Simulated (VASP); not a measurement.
A run of VASP 6.6.1:

File POSCAR:

```
HfCo2
1.0
    0.0000000000      3.4955100000      3.4955100000
    3.4955100000      0.0000000000      3.4955100000
    3.4955100000      3.4955100000      0.0000000000
Hf Co
2 4
Direct
    0.0000000000      0.0000000000      0.0000000000
    0.2500000000      0.2500000000      0.2500000000
    0.6250000000      0.6250000000      0.6250000000
    0.1250000000      0.6250000000      0.6250000000
    0.6250000000      0.6250000000      0.1250000000
    0.6250000000      0.1250000000      0.6250000000
```

INCAR.step1

```
SYSTEM = HfCo2
  ALGO = Fast
  EDIFF = 1E-6
  ENCUT = 520
  GGA = PE
  ISIF = 2
  ISMEAR = -1
  LASPH = .TRUE.
  LCHARG = .TRUE.
  LMAXMIX = 4
  LREAL = .FALSE.
  LWAVE = .FALSE.
  NBANDS = 37
  NELM = 100
  PREC = Accurate
  SIGMA = 0.1
```

KPOINTS.step1

```
k-points
0
G
  8 8 8
  0 0 0
```

File INCAR.step2:

```
SYSTEM = HfCo2
  ALGO = Fast
  EDIFF = 1E-6
  ENCUT = 520
  GGA = PE
  ICHARG = 11
  ISIF = 2
  ISMEAR = -5
  LASPH = .TRUE.
  LCHARG = .FALSE.
  LMAXMIX = 4
  LORBIT = 11
  LREAL = .FALSE.
  LWAVE = .FALSE.
  NEDOS = 2001
  NELM = 100
  PREC = Accurate
  SIGMA = 0.1
```

Contents of KPOINTS.step2:

```
k-points
0
G
  12 12 12
  0 0 0
```

Potentials or basis: VASP PAW PBE potentials, release 64 (Hf_pv, Co).

Launch:

```console
$ cat potpaw_PBE.64/Hf_pv/POTCAR potpaw_PBE.64/Co/POTCAR > POTCAR
$ cp INCAR.step1 INCAR
$ cp KPOINTS.step1 KPOINTS
$ mpirun -np 1 vasp_std > vasp.out
$ cp INCAR.step2 INCAR
$ cp KPOINTS.step2 KPOINTS
$ mpirun -np 1 vasp_std > vasp.out
```

Hardware: 1 thread of Intel(R) Xeon(R) Platinum 8259CL CPU @ 2.50GHz (Skylake/Cascade Lake), on a shared host.

Q: How long does it take, and how much memory?

A: Wall time 7 min on 1 thread of Intel(R) Xeon(R) Platinum 8259CL CPU @ 2.50GHz (Skylake/Cascade Lake), on a shared host, peak memory 0.34 GiB. Counts: scf iterations 15, k points 72.
